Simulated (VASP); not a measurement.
# NaAlS2O8 (P1) in VASP: notebook, part 2 of 2

VASP 6.6.1.

### Step 4. Single point, PBEsol

INCAR reads:

```
  PREC = Accurate
  ENCUT = 520
  EDIFF = 1E-7
  ISMEAR = -1
  SIGMA = 0.05
  LREAL = Auto
  LASPH = T
  NELM = 100
  ALGO = Normal
  ISIF = 2
  LWAVE = F
  LCHARG = F
  GGA = PS
  NBANDS = 88
```

KPOINTS reads:

```
Automatic mesh
0
Gamma
  1 2 1
```

POSCAR reads:

```
NaAlS2O8
1.0
   -7.9436620000      0.0000000000      0.0000000000
    0.0000000000     -5.0661780000      0.0000000000
   -0.3840970000      0.0000000000      7.2986670000
Na Al S O
2 2 4 16
Direct
    0.6031726324      0.2797375063      0.4743605921
    0.0430873073     -0.1569230296      0.4236664037
    0.4815817723      0.4759406401     -0.0805078516
    0.0193245853     -0.0493468646     -0.0588600631
    0.1443158549      0.4326930479      0.1590838437
    0.9170853817      0.4268306404      0.7398748292
    0.6591890925     -0.0560580382      0.1596592912
    0.3737107669     -0.0589004176      0.7382717968
    0.2393047308      0.3818460386      0.3180032737
    0.9004135807      0.4953043497      0.5361115941
    0.0230589778      0.2432010877      0.0992647013
    1.0066448281      0.6420816639      0.8241504921
    1.0204309565      0.1805700471      0.7447113288
    0.0315241108      0.6642680143      0.1465336068
    0.2646664376      0.4396805639     -0.0076041283
    0.7543907691      0.3962553230      0.8257672257
    0.6964870076     -0.0803169569      0.3521053913
    0.3089073457     -0.0670525197      0.5525803547
    0.5606945732      0.6744729459      0.1156786575
    0.4664825844      0.2002693154      0.7519455265
    0.5023225475      0.7455916472      0.7647012804
    0.5212728918      0.1418821052      0.1184188839
    0.7897776317     -0.0199756108      0.0056585675
    0.2449111897     -0.0620191395      0.9010960495
```

Started as:

```sh
> cat potpaw_PBE.64/Na_pv/POTCAR potpaw_PBE.64/Al/POTCAR potpaw_PBE.64/S/POTCAR potpaw_PBE.64/O/POTCAR > POTCAR
> mpirun -np 1 vasp_std > vasp.out
```

Wall time 94 s (1 thread of Intel Xeon Platinum 8375C at 2.90GHz (Ice Lake), shared host); peak memory 0.34 GiB.

It converged, with:

```yaml
Free_energy: -153.9321 eV
Pressure: 1.6 GPa
Largest_force: 6.800 eV/Å
Band_gap_on_the_k_mesh: 4.44 eV, direct
```

Forces in eV/Å, atoms in the order of the input:
```
Na   0.115 -0.967 -0.067
Na  -0.116 -0.516  0.446
Al  -1.664  1.589  2.646
Al   0.321  0.073  1.358
S   -1.854 -0.873 -2.107
S    0.423 -1.299 -5.176
S    5.203  2.150 -3.814
S    3.478 -3.549 -0.707
O    1.343 -0.456  0.272
O   -0.234  1.050  2.500
O    1.234  4.094  0.794
O   -0.538 -0.321 -0.917
O    0.552  0.225 -0.027
O   -0.986 -2.811  1.779
O   -1.135 -0.666 -0.118
O    2.564  0.214  1.307
O   -1.077 -0.378 -0.851
O   -0.514  0.561  2.010
O   -1.644 -0.976  0.491
O    0.068 -0.431 -0.233
O   -1.087  1.886 -0.292
O   -1.961 -0.063  1.039
O   -0.230  0.998  1.368
O   -2.260  0.468 -1.703
```

Stress tensor (GPa, compression positive):
```
 1.51  0.24  0.54
 0.24  5.46 -1.04
 0.54 -1.04 -2.27
```

Levels at points of the mesh, in eV from the valence-band top:
| k point | band 66 | band 67 | band 68 | band 69 | band 70 | band 71 | band 72 | band 73 | band 74 | band 75 |
| --- | --- | --- | --- | --- | --- | --- | --- | --- | --- | --- |
| (0.00, 0.00, 0.00) | -0.94 | -0.81 | -0.63 | -0.53 | 0.00 | 4.44 | 5.82 | 5.84 | 6.47 | 6.60 |
| (0.00, 0.50, 0.00) | -1.15 | -0.92 | -0.83 | -0.70 | -0.59 | 5.52 | 6.14 | 6.39 | 6.47 | 6.79 |

Caveat: the k points lie up to 0.86 Å⁻¹ apart; the PAW data sets were made with another functional, which shifts forces and pressure a little.

### Step 5. Single point, PBEsol

INCAR reads:

```
SYSTEM = NaAlS2O8
PREC = Accurate
ENCUT = 520
EDIFF = 1E-6
ISMEAR = -1
SIGMA = 0.05
LREAL = Auto
LASPH = .True.
NELM = 100
ALGO = Normal
ISIF = 2
LWAVE = .False.
LCHARG = .False.
GGA = PS
NBANDS = 88
```

KPOINTS reads:

```
regular mesh
0
Gamma
  1 2 1
  0 0 0
```

POSCAR reads:

```
NaAlS2O8
1.0
   -7.9436620000      0.0000000000      0.0000000000
    0.0000000000     -5.0661780000      0.0000000000
   -0.3840970000      0.0000000000      7.2986670000
Na Al S O
2 2 4 16
Direct
    0.4724173221      0.4118884098      0.4211864988
    0.0109641029     -0.0655128975      0.3730955255
    0.5432355570      0.3276829199     -0.1051287858
    0.0736155308      0.0194426647     -0.0473237099
    0.2214769161      0.4736706843      0.1425739796
    0.9279777890      0.4619853467      0.7234060685
    0.6833718683     -0.0475901163      0.1549735041
    0.4278913873     -0.1048916955      0.6875228038
    0.2465830447      0.4838756159      0.3335814608
    0.9214611493      0.5103650128      0.5369062597
    0.0929136476      0.2619726350      0.1427383932
    0.9760743284      0.6978633597      0.8331110325
    1.0575423565      0.2575116784      0.7543432246
    0.1822418709      0.7693570972      0.1076086907
    0.3566730655      0.4168428350      0.0185102293
    0.7502124895      0.3742860989      0.7942409210
    0.6879194366     -0.1245909638      0.3522561038
    0.3596830833     -0.0459912778      0.5048182086
    0.6402160188      0.7427887453      0.0407197643
    0.5758770984      0.0800011370      0.7129110014
    0.5014947303      0.6222244856      0.7136097592
    0.5801401985      0.2172248981      0.1399707645
    0.8575964881      0.0221666116      0.0922771240
    0.3317283074     -0.0548539747      0.8658293357
```

Potentials or basis: VASP PAW PBE potentials, release 64 (Na_pv, Al, S, O).

Started as:

```sh
> cat potpaw_PBE.64/Na_pv/POTCAR potpaw_PBE.64/Al/POTCAR potpaw_PBE.64/S/POTCAR potpaw_PBE.64/O/POTCAR > POTCAR
> mpirun -np 1 vasp_std > vasp.out
```

OUTCAR:

```text
SYSTEM = NaAlS2O8
   PREC = Accurate
   ENCUT = 520
   EDIFF = 1E-6
   ISMEAR = -1
   LREAL = Auto
   LASPH = .True.
   NELM = 100
   ISIF = 2
   GGA = PS

 ion  position               nearest neighbor table
   1  0.472  0.412  0.421-   9 1.97
   2  0.011  0.934  0.373-
   3  0.543  0.328  0.895-  15 1.75  16 1.78  20 1.84  22 1.91  21 2.03  19 2.50  24 2.58   8 2.84
                             7 2.95
   4  0.074  0.019  0.953-  11 1.87  13 1.90  14 1.93  23 1.95  12 2.02  24 2.15   5 2.96   6 3.06

   5  0.221  0.474  0.143-  15 1.40   9 1.42  11 1.48  14 1.55   4 2.96
   6  0.928  0.462  0.723-  10 1.39  13 1.49  12 1.50  16 1.54   4 3.06
   7  0.683  0.952  0.155-  19 1.40  23 1.48  17 1.50  22 1.58   3 2.95
   8  0.428  0.895  0.688-  24 1.50  18 1.50  21 1.52  20 1.52   3 2.84
   9  0.247  0.484  0.334-   5 1.42   1 1.97
  10  0.921  0.510  0.537-   6 1.39
  11  0.093  0.262  0.143-   5 1.48   4 1.87
  12  0.976  0.698  0.833-   6 1.50   4 2.02
  13  0.058  0.258  0.754-   6 1.49   4 1.90
  14  0.182  0.769  0.108-   5 1.55   4 1.93
  15  0.357  0.417  0.019-   5 1.40   3 1.75
  16  0.750  0.374  0.794-   6 1.54   3 1.78
  17  0.688  0.875  0.352-   7 1.50
  18  0.360  0.954  0.505-   8 1.50
  19  0.640  0.743  0.041-   7 1.40   3 2.50
  20  0.576  0.080  0.713-   8 1.52   3 1.84
  21  0.501  0.622  0.714-   8 1.52   3 2.03
  22  0.580  0.217  0.140-   7 1.58   3 1.91
  23  0.858  0.022  0.092-   7 1.48   4 1.95
  24  0.332  0.945  0.866-   8 1.50   4 2.15   3 2.58

  LATTYP: Found a simple monoclinic cell.
 ALAT       =     7.3087666868
 B/A-ratio  =     0.6931645539
 C/A-ratio  =     1.0868676400
 COS(beta)  =    -0.0525529158

  Lattice vectors:

 A1 = (  -0.3840970000,   0.0000000000,   7.2986670000)
 A2 = (   0.0000000000,  -5.0661780000,   0.0000000000)
 A3 = (   7.9436620000,   0.0000000000,   0.0000000000)

Analysis of symmetry for initial positions (statically):
=====================================================================
 Subroutine PRICEL returns:
 Original cell was already a primitive cell.

 Routine SETGRP: Setting up the symmetry group for a
 simple monoclinic supercell.

 Subroutine GETGRP returns: Found  1 space group operations
 (whereof  1 operations were pure point group operations)
 out of a pool of  4 trial point group operations.

The static configuration has the point symmetry C_1 .

Analysis of symmetry for dynamics (positions and initial velocities):
=====================================================================
 Subroutine PRICEL returns:
 Original cell was already a primitive cell.

 Routine SETGRP: Setting up the symmetry group for a
 simple monoclinic supercell.

 Subroutine GETGRP returns: Found  1 space group operations
 (whereof  1 operations were pure point group operations)
 out of a pool of  4 trial point group operations.

The dynamic configuration has the point symmetry C_1 .

 Subroutine INISYM returns: Found  1 space group operations
 (whereof  1 operations are pure point group operations),
 and found     1 'primitive' translations

----------------------------------------------------------------------------------------
[... 97 lines left out ...]
   number of dos      NEDOS =    301   number of ions     NIONS =     24
   total plane-waves  NPLWV = 129600
   dimension x,y,z NGX =    60 NGY =   40 NGZ =   54
   dimension x,y,z NGXF=   120 NGYF=   80 NGZF=  108
   ions per type =               2   2   4  16
   NGX,Y,Z   is equivalent  to a cutoff of  12.56, 13.13, 12.28 a.u.
   NGXF,Y,Z  is equivalent  to a cutoff of  25.11, 26.25, 24.57 a.u.
 SYSTEM =  NaAlS2O8
   PREC   = accura    normal or accurate (medium, high low for compatibility)
   ISTART =      0    job   : 0-new  1-cont  2-samecut
   ICHARG =      2    charge: 1-file 2-atom 10-const
   ISPIN  =      1    spin polarized calculation?
   LNONCOLLINEAR =      F non collinear calculations
   LSORBIT =      F    spin-orbit coupling
   LASPH  =      T    aspherical Exc in radial PAW
   ENCUT  =  520.0 eV  38.22 Ry    6.18 a.u.  14.77  9.42 13.59*2*pi/ulx,y,z
   NELM   =    100;   NELMIN=  2; NELMDL= -5     # of ELM steps
   EDIFF  = 0.1E-05   stopping-criterion for ELM
   LREAL  =      T    real-space projection
   EDIFFG = 0.1E-04   stopping-criterion for IOM
   NSW    =      0    number of steps for IOM
   IBRION =     -1    ionic relax: 0-MD 1-quasi-New 2-CG
   NFREE  =      0    steps in history (QN), initial steepest desc. (CG)
   ISIF   =      2    stress and relaxation
   ISYM   =      2    0-nonsym 1-usesym 2-fastsym
   POTIM  = 0.5000    time-step for ionic-motion
   TEBEG  =    0.0;   TEEND  =   0.0 temperature during run
   PSTRESS=    0.0 pullay stress
   NELECT =     140.0000    total number of electrons
   NUPDOWN=      -1.0000    fix difference up-down
   EMIN   =  10.00;   EMAX   =-10.00  energy-range for DOS
   EFERMI =   0.00;   METHOD = LEGACY
   ISMEAR =    -1;   SIGMA  =   0.05  broadening in eV -4-tet -1-fermi 0-gaus
   EFERMI_NEDOS =   21; number of points for ismear=-14 and -15
   IALGO  =     38    algorithm
   IMIX   =      4    mixing-type and parameters
     AMIX     =   0.40;   BMIX     =  1.00
     AMIX_MAG =   1.60;   BMIX_MAG =  1.00
  volume/ion in A,a.u.               =      12.24        82.59
  Fermi-wavevector in a.u.,A,eV,Ry     =   1.278800  2.416581 22.250004  1.635329
  Thomas-Fermi vector in A             =   2.411322
   LORBIT       =      0    0 simple, 1 ext, 2 COOP (PROOUT), +10 PAW based schemes
   GGA     = PS    functional components
   LHFCALC =     F    Hartree Fock is set to
   AEXX    =    0.0000 exact exchange contribution
   IVDW    =     0    specifies the selected vdW correction
   LEPSILON=     F    determine dielectric tensor
   LRPA    =     F    only Hartree local field effects (RPA)
 non-spin polarized calculation
  energy-cutoff  :      520.00
  volume of cell :      293.73
 maximum number of plane-waves:      7935
 NGX is ok and might be reduce to    60
   NGX = 29   NGY = 19   NGZ = 27

 number of electron     139.9999986 magnetization

 Free energy of the ion-electron system (eV)
  ---------------------------------------------------
  ext. energy  EPLUGINS =         0.00000000
  ---------------------------------------------------
  free energy    TOTEN  =      -152.09420711 eV

  energy without entropy =     -152.09420711  energy(sigma->0) =     -152.09420711

 E-fermi :   2.8456     XC(G=0):  -9.4649

 val. band max:        1.6090891735   @ k =   0.0000   0.5000   0.0000
 cond. band min:       6.1210181981   @ k =   0.0000   0.0000   0.0000
 fundamental gap:      4.5119290246
 Fermi energy:         2.8455734963

 k-point     1 :       0.0000    0.0000    0.0000
  band No.  band energies     occupation
      1     -23.0718      2.00000
      2     -22.0690      2.00000
      3     -21.6395      2.00000
      4     -21.3699      2.00000
      5     -19.8339      2.00000
      6     -19.7928      2.00000
[... 74 lines left out ...]
     81       9.9847      0.00000
     82      10.1969      0.00000

 k-point     2 :       0.0000    0.5000    0.0000
  band No.  band energies     occupation
      1     -23.0392      2.00000
      2     -22.0431      2.00000
      3     -21.6166      2.00000
      4     -21.3477      2.00000
      5     -19.8343      2.00000
      6     -19.8010      2.00000
[... 74 lines left out ...]
     81       9.9662      0.00000
     82      10.1466      0.00000
 [bands above 82 left out]

------------------------ aborting loop because EDIFF is reached ----------------------------------------

  FORCE on cell =-STRESS in cart. coord.  units (eV):
  Direction    XX          YY          ZZ          XY          YZ          ZX
  --------------------------------------------------------------------------------------
  -------------------------------------------------------------------------------------
  Total       13.3011860     -2.8570914      6.3737193      5.1452229     -5.6948733     -2.8044602
  in kB       72.5531374    -15.5843957     34.7663231     28.0653217    -31.0634652    -15.2973118
  external PRESSURE =      30.5783550 kB  Pullay stress =       0.0000000 kB

 VOLUME and BASIS-vectors are now :
 -----------------------------------------------------------------------------
  energy-cutoff  :      520.00
  volume of cell :      293.73
      direct lattice vectors                 reciprocal lattice vectors
    -7.943662000  0.000000000  0.000000000    -0.125886524  0.000000000 -0.006624859
     0.000000000 -5.066178000  0.000000000     0.000000000 -0.197387459  0.000000000
    -0.384097000  0.000000000  7.298667000     0.000000000  0.000000000  0.137011320

 POSITION                                       TOTAL-FORCE (eV/Angst)
 -----------------------------------------------------------------------------------
     -3.91450     -2.08670      3.07410        -1.964893      0.331182      0.692201
     -0.23040     -4.73428      2.72310         0.126597      0.155699      0.393592
     -4.65900     -1.66010      6.53137        -1.586414     -1.107815     -0.283956
     -0.95070     -0.09850      6.95327         0.702853      2.131716     -0.228783
     -1.81410     -2.39970      1.04060         2.414004     -4.549745      3.479808
     -7.64940     -2.34050      5.27990         3.044216     -1.550633      4.008279
[... 16 lines left out ...]
     -6.84790     -0.11230      0.67350        -1.796180     -0.818807     -0.651929
     -2.96770     -4.78828      6.31940         2.524108     -1.033956     -1.000710
 -----------------------------------------------------------------------------------
    total drift:                               -0.018561     -0.012931     -0.015509

  FREE ENERGIE OF THE ION-ELECTRON SYSTEM (eV)
  ---------------------------------------------------
  free  energy   TOTEN  =      -152.0942071103 eV

  energy  without entropy=     -152.0942071103  energy(sigma->0) =     -152.09420711
```

Run time: 86 s. Hardware: 1 thread of Intel Xeon Platinum 8375C at 2.90GHz (Ice Lake), shared host; peak memory 0.34 GiB.

Results:

* Free energy: -152.0942 eV
* Pressure: 3.1 GPa
* Largest force: 6.216 eV/Å
* Band gap on the k mesh: 4.51 eV, indirect (least direct gap 4.52 eV)

Forces in eV/Å, atoms in the order of the input:
```
Na  -1.965  0.331  0.692
Na   0.127  0.156  0.394
Al  -1.586 -1.108 -0.284
Al   0.703  2.132 -0.229
S    2.414 -4.550  3.480
S    3.044 -1.551  4.008
S   -1.526 -0.802  3.451
S   -1.450  0.296 -0.271
O   -0.603 -0.066  1.344
O   -0.100 -0.691 -3.451
O    0.506  0.113 -2.544
O   -0.309 -0.215 -0.421
O   -0.528  2.124  1.200
O    2.032  1.759  0.324
O   -1.022  0.457 -2.789
O   -4.667 -1.070  0.120
O    0.410 -0.915 -1.641
O   -0.170  1.014  2.691
O    2.482  1.865 -1.642
O    1.217  0.320 -0.559
O    1.439 -0.055 -1.397
O   -1.174  2.307 -0.824
O   -1.796 -0.819 -0.652
O    2.524 -1.034 -1.001
```

Caveat: the k points lie up to 0.86 Å⁻¹ apart; the PAW data sets were made with another functional, which shifts forces and pressure a little. PBEsol gaps usually lie below the measured ones, often by a third to a half.

### Step 6. Single point, PBEsol

INCAR reads:

```
SYSTEM = NaAlS2O8
PREC     = Accurate       ! precision mode
ENCUT    = 520            ! plane-wave cutoff, eV
EDIFF    = 1E-6           ! SCF threshold, eV
ISMEAR   = -1             ! smearing method
SIGMA    = 0.05           ! smearing width, eV
LREAL    = Auto         
LASPH    = .TRUE.         ! aspherical terms in the spheres
NELM     = 60             ! most SCF steps
ALGO     = Normal         ! electronic algorithm
ISIF     = 2              ! what is computed and relaxed
LWAVE    = .FALSE.        ! write WAVECAR
LCHARG   = .FALSE.        ! write CHGCAR
GGA      = PS             ! functional
NBANDS   = 88             ! bands
```

KPOINTS reads:

```
regular mesh
0
G
  1 2 1
  0 0 0
```

POSCAR reads:

```
NaAlS2O8
1.0
   -7.9436620000      0.0000000000      0.0000000000
    0.0000000000     -5.0661780000      0.0000000000
   -0.3840970000      0.0000000000      7.2986670000
Na Al S O
2 2 4 16
Direct
    0.5770705769      0.5449867731      0.5080653769
    0.1227244490      0.0254827209      0.4238993230
    0.5651435141      0.5183789437     -0.0338691983
    0.0368101681     -0.1288742717     -0.0690126019
    0.1792247952      0.4183429797      0.1489176037
    0.9070773860      0.4054338399      0.7367509711
    0.6902300723      0.0054676326      0.1620569893
    0.4151446950      0.0230745939      0.7446839265
    0.2152538750      0.4117107611      0.3355818261
    0.8328027418      0.4159743302      0.5659937630
    0.1240139881      0.1596469765      0.0957435104
    1.0491562398      0.6239417565      0.7385047160
    1.0170466036      0.1487511888      0.7459718329
    0.0370067000      0.6612479862      0.1281740899
    0.3165266373      0.5215174042      0.0385823877
    0.7942401988      0.4721705396      0.8956704012
    0.8002464427      0.0014211897      0.3129749583
    0.3813988470     -0.0568081106      0.5667747275
    0.5590544359      0.7999126758      0.1821428488
    0.5048468744      0.2868434548      0.7593578389
    0.5265871700      0.8018075954      0.8244519170
    0.5966512404      0.2794216863      0.1455471252
    0.7916473217     -0.0547552810     -0.0046309826
    0.2617844366     -0.0171332314      0.8671583455
```

Potentials or basis: VASP PAW PBE potentials, release 64 (Na_pv, Al, S, O).

Started as:

```sh
> cat potpaw_PBE.64/Na_pv/POTCAR potpaw_PBE.64/Al/POTCAR potpaw_PBE.64/S/POTCAR potpaw_PBE.64/O/POTCAR > POTCAR
> mpirun -np 1 vasp_std > vasp.out
```

Wall time 77 s (1 thread of Intel Xeon Platinum 8375C at 2.90GHz (Ice Lake), shared host); peak memory 0.34 GiB.

Results (log left out):

```yaml
Free_energy: -153.7716 eV
Pressure: 0.9 GPa
Largest_force: 6.148 eV/Å
Band_gap_on_the_k_mesh: 4.63 eV, direct
```

Forces in eV/Å, atoms in the order of the input:
```
Na   0.320 -0.345 -0.730
Na   0.496  0.770  0.239
Al   1.357 -0.480  0.848
Al  -0.066 -1.465 -0.523
S    3.060 -3.214 -0.333
S   -5.002 -0.169  0.014
S   -0.534 -1.181  1.324
S    0.147  3.245  5.220
O   -0.582 -0.429  2.962
O    1.100  0.081 -1.478
O    2.242  0.059  0.766
O    1.637  0.723  0.764
O    2.919 -1.788  0.365
O   -1.905  2.988  0.334
O   -2.808 -0.264 -2.376
O    0.599  0.760  0.297
O    0.714 -0.731  0.781
O   -0.054 -0.399 -3.605
O    0.560  0.906 -0.342
O    0.945  1.365  0.160
O   -0.685 -1.315 -1.699
O   -0.865  2.150  0.435
O   -1.432 -0.523 -2.004
O   -2.162 -0.742 -1.419
```

Stress tensor (GPa, compression positive):
```
-1.37  2.87 -0.14
 2.87 -6.45 -1.29
-0.14 -1.29 10.61
```

Levels at points of the mesh, in eV from the valence-band top:
| k point | band 67 | band 68 | band 69 | band 70 | band 71 | band 72 | band 73 | band 74 |
| --- | --- | --- | --- | --- | --- | --- | --- | --- |
| (0.00, 0.00, 0.00) | -0.32 | -0.29 | -0.12 | 0.00 | 4.63 | 6.11 | 6.16 | 6.43 |
| (0.00, 0.50, 0.00) | -0.52 | -0.42 | -0.35 | -0.21 | 6.15 | 6.42 | 6.74 | 6.97 |

Caveat: the k points lie up to 0.86 Å⁻¹ apart; the PAW data sets were made with another functional, which shifts forces and pressure a little.
